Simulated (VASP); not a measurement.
# ScIn3 (Pm-3m) in VASP: a series of runs

ScIn3 is run at these levels: r2SCAN; tasks: single point, relaxation of cell and atoms.

Program: VASP 6.6.1. These are calculated values, not measurements. Logs are shortened: lines on timing, memory, paths and dates and some standing lists are left out, and cuts for length are marked.

### 1 The cell of the first run

Symmetry: Pm-3m, No. 221, cubic system. The conventional cell has a = 4.554 Å, b = 4.554 Å, c = 4.554 Å, α = 90.00°, β = 90.00°, γ = 90.00°. Sc (site symmetry m-3m) has 12 In at 3.22 Å within 4.2 Å. Within 4.2 Å of In (site symmetry 4/mmm) lie 4 Sc at 3.22 Å and 8 In at 3.22 Å.

### 2 Single point, r2SCAN

Contents of POSCAR:

```
ScIn3
1.0
    4.5540692900      0.0000000000      0.0000000000
    0.0000000000      4.5540692900      0.0000000000
    0.0000000000      0.0000000000      4.5540692900
Sc In
1 3
Direct
    0.0000000000      0.0000000000      0.0000000000
    0.0000000000      0.5000000000      0.5000000000
    0.5000000000      0.0000000000      0.5000000000
    0.5000000000      0.5000000000      0.0000000000
```

Contents of INCAR.step1:

```
SYSTEM = ScIn3
PREC     = Accurate       ! precision mode
ENCUT    = 520            ! plane-wave cutoff, eV
ISMEAR   = -1             ! smearing method
SIGMA    = 0.1            ! smearing width, eV
LREAL    = .False.        ! projectors in reciprocal space
LASPH    = .True.         ! aspherical terms in the spheres
NELM     = 80             ! most SCF steps
NBANDS   = 33             ! bands
GGA      = PE             ! functional
ALGO     = Normal         ! electronic algorithm
EDIFF    = 1E-4           ! SCF threshold, eV
LWAVE    = .True.         ! write WAVECAR
LCHARG   = .False.        ! write CHGCAR
```

Contents of INCAR.step2:

```
SYSTEM = ScIn3
PREC     = Accurate       ! precision mode
ENCUT    = 520            ! plane-wave cutoff, eV
EDIFF    = 1E-6           ! SCF threshold, eV
ISMEAR   = -1             ! smearing method
SIGMA    = 0.1            ! smearing width, eV
LREAL    = .False.        ! projectors in reciprocal space
LASPH    = .True.         ! aspherical terms in the spheres
NELM     = 80             ! most SCF steps
ALGO     = Normal         ! electronic algorithm
ISIF     = 2              ! what is computed and relaxed
LWAVE    = .False.        ! write WAVECAR
LCHARG   = .False.        ! write CHGCAR
METAGGA  = R2SCAN         ! meta-GGA
LMIXTAU  = .True.       
NBANDS   = 33             ! bands
ISTART   = 1
```

Contents of KPOINTS:

```
Automatic mesh
0
Gamma
  8 8 8
  0 0 0
```

Potentials or basis: VASP PAW PBE potentials, release 64 (Sc_sv, In_d).

Started as:

```sh
$ cat potpaw_PBE.64/Sc_sv/POTCAR potpaw_PBE.64/In_d/POTCAR > POTCAR
$ cp INCAR.step1 INCAR
$ mpirun -np 1 vasp_std > vasp.out
$ cp INCAR.step2 INCAR
$ mpirun -np 1 vasp_std > vasp.out
```

OUTCAR:

```text
SYSTEM = ScIn3
   PREC = Accurate
   ENCUT = 520
   EDIFF = 1E-6
   ISMEAR = -1
   LREAL = .False.
   LASPH = .True.
   NELM = 80
   ISIF = 2
   METAGGA = R2SCAN
   ISTART = 1

 ion  position               nearest neighbor table
   1  0.000  0.000  0.000-   2 3.22   3 3.22   4 3.22   2 3.22   3 3.22   2 3.22   4 3.22   2 3.22
                             3 3.22   4 3.22   3 3.22   4 3.22
   2  0.000  0.500  0.500-   1 3.22   3 3.22   4 3.22   1 3.22   4 3.22   1 3.22   3 3.22   1 3.22
                             3 3.22   4 3.22   4 3.22   3 3.22
   3  0.500  0.000  0.500-   1 3.22   2 3.22   4 3.22   1 3.22   4 3.22   2 3.22   4 3.22   4 3.22
                             1 3.22   2 3.22   1 3.22   2 3.22
   4  0.500  0.500  0.000-   1 3.22   2 3.22   3 3.22   2 3.22   3 3.22   1 3.22   3 3.22   3 3.22
                             1 3.22   2 3.22   2 3.22   1 3.22

  LATTYP: Found a simple cubic cell.
 ALAT       =     4.5540692900

  Lattice vectors:

 A1 = (   4.5540692900,   0.0000000000,   0.0000000000)
 A2 = (   0.0000000000,   4.5540692900,   0.0000000000)
 A3 = (   0.0000000000,   0.0000000000,   4.5540692900)

Analysis of symmetry for initial positions (statically):
=====================================================================
 Subroutine PRICEL returns:
 Original cell was already a primitive cell.

 Routine SETGRP: Setting up the symmetry group for a
 simple cubic supercell.

 Subroutine GETGRP returns: Found 48 space group operations
 (whereof 48 operations were pure point group operations)
 out of a pool of 48 trial point group operations.

The static configuration has the point symmetry O_h .

Analysis of symmetry for dynamics (positions and initial velocities):
=====================================================================
 Subroutine PRICEL returns:
 Original cell was already a primitive cell.

 Routine SETGRP: Setting up the symmetry group for a
 simple cubic supercell.

 Subroutine GETGRP returns: Found 48 space group operations
 (whereof 48 operations were pure point group operations)
 out of a pool of 48 trial point group operations.

The dynamic configuration has the point symmetry O_h .

 Subroutine INISYM returns: Found 48 space group operations
 (whereof 48 operations are pure point group operations),
 and found     1 'primitive' translations

----------------------------------------------------------------------------------------

                                     Primitive cell

  volume of cell :      94.4493

  direct lattice vectors                    reciprocal lattice vectors
     4.554069290  0.000000000  0.000000000     0.219583835  0.000000000  0.000000000
     0.000000000  4.554069290  0.000000000     0.000000000  0.219583835  0.000000000
     0.000000000  0.000000000  4.554069290     0.000000000  0.000000000  0.219583835

  length of vectors
     4.554069290  4.554069290  4.554069290     0.219583835  0.219583835  0.219583835

  position of ions in fractional coordinates (direct lattice)
     0.000000000  0.000000000  0.000000000
     0.000000000  0.500000000  0.500000000
     0.500000000  0.000000000  0.500000000
     0.500000000  0.500000000  0.000000000

  ion indices of the primitive-cell ions
   primitive index   ion index
                 1           1
                 2           2
                 3           3
                 4           4

----------------------------------------------------------------------------------------

 KPOINTS: Automatic mesh

Automatic generation of k-mesh.
 Grid dimensions read from file:
 generate k-points for:    8    8    8

 Generating k-lattice:

  Cartesian coordinates                     Fractional coordinates (reciprocal lattice)
     0.027447979  0.000000000  0.000000000     0.125000000  0.000000000  0.000000000
     0.000000000  0.027447979  0.000000000     0.000000000  0.125000000  0.000000000
     0.000000000  0.000000000  0.027447979     0.000000000  0.000000000  0.125000000

  Length of vectors
     0.027447979  0.027447979  0.027447979

  Shift w.r.t. Gamma in fractional coordinates (k-lattice)
     0.000000000  0.000000000  0.000000000

 Subroutine IBZKPT returns following result:
 ===========================================

 Found     35 irreducible k-points:

 Following reciprocal coordinates:
            Coordinates               Weight
  0.000000  0.000000  0.000000      1.000000
  0.125000  0.000000  0.000000      6.000000
  0.250000  0.000000  0.000000      6.000000
  0.375000  0.000000  0.000000      6.000000
  0.500000  0.000000  0.000000      3.000000
  0.125000  0.125000  0.000000     12.000000
[... 16 lines left out ...]
  0.375000  0.375000  0.125000     24.000000
  0.500000  0.375000  0.125000     24.000000
 [... further k-points ...]
   k-points           NKPTS =     35   k-points in BZ     NKDIM =     35   number of bands    NBANDS=     33
   number of dos      NEDOS =    301   number of ions     NIONS =      4
   total plane-waves  NPLWV =  46656
   dimension x,y,z NGX =    36 NGY =   36 NGZ =   36
   dimension x,y,z NGXF=    72 NGYF=   72 NGZF=   72
   ions per type =               1   3
   NGX,Y,Z   is equivalent  to a cutoff of  13.14, 13.14, 13.14 a.u.
   NGXF,Y,Z  is equivalent  to a cutoff of  26.28, 26.28, 26.28 a.u.
 SYSTEM =  ScIn3
   PREC   = accura    normal or accurate (medium, high low for compatibility)
   ISTART =      1    job   : 0-new  1-cont  2-samecut
   ICHARG =      0    charge: 1-file 2-atom 10-const
   ISPIN  =      1    spin polarized calculation?
   LNONCOLLINEAR =      F non collinear calculations
   LSORBIT =      F    spin-orbit coupling
   LASPH  =      T    aspherical Exc in radial PAW
   ENCUT  =  520.0 eV  38.22 Ry    6.18 a.u.   8.47  8.47  8.47*2*pi/ulx,y,z
   NELM   =     80;   NELMIN=  2; NELMDL=  0     # of ELM steps
   EDIFF  = 0.1E-05   stopping-criterion for ELM
   LREAL  =      F    real-space projection
   EDIFFG = 0.1E-04   stopping-criterion for IOM
   NSW    =      0    number of steps for IOM
   IBRION =     -1    ionic relax: 0-MD 1-quasi-New 2-CG
   NFREE  =      0    steps in history (QN), initial steepest desc. (CG)
   ISIF   =      2    stress and relaxation
   ISYM   =      2    0-nonsym 1-usesym 2-fastsym
   POTIM  = 0.5000    time-step for ionic-motion
   TEBEG  =    0.0;   TEEND  =   0.0 temperature during run
   PSTRESS=    0.0 pullay stress
   NELECT =      50.0000    total number of electrons
   NUPDOWN=      -1.0000    fix difference up-down
   EMIN   =  10.00;   EMAX   =-10.00  energy-range for DOS
   EFERMI =   0.00;   METHOD = LEGACY
   ISMEAR =    -1;   SIGMA  =   0.10  broadening in eV -4-tet -1-fermi 0-gaus
   EFERMI_NEDOS =   21; number of points for ismear=-14 and -15
   IALGO  =     38    algorithm
   IMIX   =      4    mixing-type and parameters
     AMIX     =   0.40;   BMIX     =  1.00
     AMIX_MAG =   1.60;   BMIX_MAG =  1.00
  volume/ion in A,a.u.               =      23.61       159.34
  Fermi-wavevector in a.u.,A,eV,Ry     =   1.324337  2.502634 23.862832  1.753869
  Thomas-Fermi vector in A             =   2.453879
   LORBIT       =      0    0 simple, 1 ext, 2 COOP (PROOUT), +10 PAW based schemes
   METAGGA = R2SCAN    functional components
   LHFCALC =     F    Hartree Fock is set to
   AEXX    =    0.0000 exact exchange contribution
   IVDW    =     0    specifies the selected vdW correction
   LEPSILON=     F    determine dielectric tensor
   LRPA    =     F    only Hartree local field effects (RPA)
 non-spin polarized calculation
  energy-cutoff  :      520.00
  volume of cell :       94.45
 maximum number of plane-waves:      2560
 NGX is ok and might be reduce to    36
   NGX = 17   NGY = 17   NGZ = 17

 number of electron      50.0000022 magnetization

 Free energy of the ion-electron system (eV)
  ---------------------------------------------------
  ext. energy  EPLUGINS =         0.00000000
  ---------------------------------------------------
  free energy    TOTEN  =       -80.70567970 eV

  energy without entropy =      -80.65206537  energy(sigma->0) =      -80.67887254

 E-fermi :   7.6730     XC(G=0): -11.4483

 val. band max:        7.6662868344   @ k =   0.5000   0.1250   0.0000
 cond. band min:       7.7220936078   @ k =   0.5000   0.2500   0.0000
 fundamental gap:      0.0558067733
 Fermi energy:         7.6730273854

 k-point     1 :       0.0000    0.0000    0.0000
  band No.  band energies     occupation
      1     -44.6099      2.00000
      2     -22.2767      2.00000
      3     -22.2767      2.00000
      4     -22.2767      2.00000
      5      -7.8632      2.00000
      6      -7.8558      2.00000
[... 25 lines left out ...]
     32      12.1728      0.00000
     33      12.1728      0.00000

 k-point     2 :       0.1250    0.0000    0.0000
  band No.  band energies     occupation
      1     -44.6098      2.00000
      2     -22.2779      2.00000
      3     -22.2767      2.00000
      4     -22.2767      2.00000
      5      -7.8507      2.00000
      6      -7.8452      2.00000
[... 25 lines left out ...]
     32      12.2137      0.00000
     33      12.2137      0.00000

 k-point     3 :       0.2500    0.0000    0.0000
  band No.  band energies     occupation
      1     -44.6098      2.00000
      2     -22.2809      2.00000
      3     -22.2768      2.00000
      4     -22.2768      2.00000
      5      -7.8379      2.00000
      6      -7.7961      2.00000
[... 25 lines left out ...]
     32      11.8186      0.00000
     33      12.2313      0.00000

 k-point     4 :       0.3750    0.0000    0.0000
  band No.  band energies     occupation
      1     -44.6097      2.00000
      2     -22.2839      2.00000
      3     -22.2768      2.00000
      4     -22.2768      2.00000
      5      -7.8242      2.00000
      6      -7.7344      2.00000
[... 673 lines left out ...]
     32      12.0967      0.00000
     33      12.5725      0.00000

 k-point    23 :       0.3750    0.3750    0.1250
  band No.  band energies     occupation
      1     -44.6095      2.00000
      2     -22.2829      2.00000
      3     -22.2825      2.00000
      4     -22.2778      2.00000
      5      -7.7229      2.00000
      6      -7.6777      2.00000
[... 25 lines left out ...]
     32      11.2504      0.00000
     33      13.1131      0.00000

 k-point    24 :       0.5000    0.3750    0.1250
  band No.  band energies     occupation
      1     -44.6095      2.00000
      2     -22.2837      2.00000
      3     -22.2825      2.00000
      4     -22.2778      2.00000
      5      -7.6945      2.00000
      6      -7.6655      2.00000
[... 25 lines left out ...]
     32      11.9647      0.00000
     33      12.1586      0.00000

 [... further k-points ...]

------------------------ aborting loop because EDIFF is reached ----------------------------------------

  FORCE on cell =-STRESS in cart. coord.  units (eV):
  Direction    XX          YY          ZZ          XY          YZ          ZX
  --------------------------------------------------------------------------------------
  -------------------------------------------------------------------------------------
  Total       -1.3294413     -1.3294413     -1.3294413     -0.0000000     -0.0000000     -0.0000000
  in kB      -22.5517815    -22.5517815    -22.5517815     -0.0000000     -0.0000000     -0.0000000
  external PRESSURE =     -22.5517815 kB  Pullay stress =       0.0000000 kB

 VOLUME and BASIS-vectors are now :
 -----------------------------------------------------------------------------
  energy-cutoff  :      520.00
  volume of cell :       94.45
      direct lattice vectors                 reciprocal lattice vectors
     4.554069290  0.000000000  0.000000000     0.219583835  0.000000000  0.000000000
     0.000000000  4.554069290  0.000000000     0.000000000  0.219583835  0.000000000
     0.000000000  0.000000000  4.554069290     0.000000000  0.000000000  0.219583835

 POSITION                                       TOTAL-FORCE (eV/Angst)
 -----------------------------------------------------------------------------------
      0.00000      0.00000      0.00000         0.000000      0.000000      0.000000
      0.00000      2.27703      2.27703         0.000000      0.000000      0.000000
      2.27703      0.00000      2.27703         0.000000      0.000000      0.000000
      2.27703      2.27703      0.00000         0.000000      0.000000      0.000000
 -----------------------------------------------------------------------------------
    total drift:                                0.000000      0.000000      0.000000

  FREE ENERGIE OF THE ION-ELECTRON SYSTEM (eV)
  ---------------------------------------------------
  free  energy   TOTEN  =       -80.7056797020 eV

  energy  without entropy=      -80.6520653729  energy(sigma->0) =      -80.67887254
```

It took 8.5 min on 1 thread of Oxide Virtual Turin-like, shared host; peak memory 0.24 GiB.

What came out:

```
Free energy            : -80.7057 eV
Pressure               : -2.3 GPa
Band gap on the k mesh : zero (band 25 reaches 7.92 eV, above the bottom of band 26 at 4.52 eV)
```

Caveat: the PAW data sets were made with another functional, which shifts forces and pressure a little; spin-orbit coupling is left out, which moves the levels of the heavy elements.

### 3 Single point, r2SCAN

This run uses another cell than the first one, of 24.07 Å³/atom, 1.019 times its volume.

Contents of POSCAR:

```
ScIn3
1.0
    4.5830768800      0.0000000000      0.0000000000
    0.0000000000      4.5830768800      0.0000000000
    0.0000000000      0.0000000000      4.5830768800
Sc In
1 3
Direct
    0.0000000000      0.0000000000      0.0000000000
    0.0000000000      0.5000000000      0.5000000000
    0.5000000000      0.0000000000      0.5000000000
    0.5000000000      0.5000000000      0.0000000000
```

Contents of INCAR.step1:

```
SYSTEM = ScIn3
ALGO     = Normal         ! electronic algorithm
EDIFF    = 1E-4           ! SCF threshold, eV
ENCUT    = 520            ! plane-wave cutoff, eV
GGA      = PE             ! functional
ISMEAR   = -1             ! smearing method
LASPH    = .TRUE.         ! aspherical terms in the spheres
LCHARG   = .FALSE.        ! write CHGCAR
LREAL    = .FALSE.        ! projectors in reciprocal space
LWAVE    = .TRUE.         ! write WAVECAR
NBANDS   = 33             ! bands
NELM     = 80             ! most SCF steps
PREC     = Accurate       ! precision mode
SIGMA    = 0.1            ! smearing width, eV
```

Contents of INCAR.step2:

```
SYSTEM = ScIn3
ALGO     = Normal         ! electronic algorithm
EDIFF    = 1E-6           ! SCF threshold, eV
ENCUT    = 520            ! plane-wave cutoff, eV
ISIF     = 2              ! what is computed and relaxed
ISMEAR   = -1             ! smearing method
ISTART   = 1            
LASPH    = .TRUE.         ! aspherical terms in the spheres
LCHARG   = .TRUE.         ! write CHGCAR
LELF     = .TRUE.         ! ELF
LMIXTAU  = .TRUE.       
LREAL    = .FALSE.        ! projectors in reciprocal space
LVHAR    = .TRUE.       
LWAVE    = .FALSE.        ! write WAVECAR
METAGGA  = R2SCAN         ! meta-GGA
NBANDS   = 33             ! bands
NELM     = 80             ! most SCF steps
PREC     = Accurate       ! precision mode
SIGMA    = 0.1            ! smearing width, eV
```

Contents of KPOINTS:

```
k-points
0
G
  8 8 8
  0 0 0
```

Potentials or basis: VASP PAW PBE potentials, release 64 (Sc_sv, In_d).

Started as:

```sh
$ cat potpaw_PBE.64/Sc_sv/POTCAR potpaw_PBE.64/In_d/POTCAR > POTCAR
$ cp INCAR.step1 INCAR
$ mpirun -np 1 vasp_std > vasp.out
$ cp INCAR.step2 INCAR
$ mpirun -np 1 vasp_std > vasp.out
```

Run time: 8.7 min. Hardware: 1 thread of Oxide Virtual Turin-like, shared host; peak memory 0.24 GiB.

Results (log left out):

```
Free energy            : -80.6755 eV
Pressure               : -3.2 GPa
Band gap on the k mesh : zero (band 25 reaches 7.71 eV, above the bottom of band 26 at 4.37 eV)
```

Levels at points of the mesh, in eV from the Fermi level:
```
           k point  band 21  band 22  band 23  band 24  band 25  band 26  band 27  band 28  band 29  band 30
(0.00, 0.00, 0.00)    -2.64    -2.64    -2.01    -2.01    -2.01     1.33     1.33     1.33     2.58     2.73
(0.50, 0.00, 0.00)    -7.42    -1.41    -1.41    -1.15    -0.84     1.11     1.11     1.31     1.36     2.42
(0.50, 0.50, 0.00)    -6.01    -6.01    -4.09    -0.35    -0.35     1.23     1.61     1.69     1.99     2.84
(0.50, 0.50, 0.50)    -4.98    -4.98    -3.96    -3.09    -3.09    -3.09     1.29     1.89     1.89     2.65
```

Caveat: the PAW data sets were made with another functional, which shifts forces and pressure a little; spin-orbit coupling is left out, which moves the levels of the heavy elements.

(Part 1 of 2 ends here.)
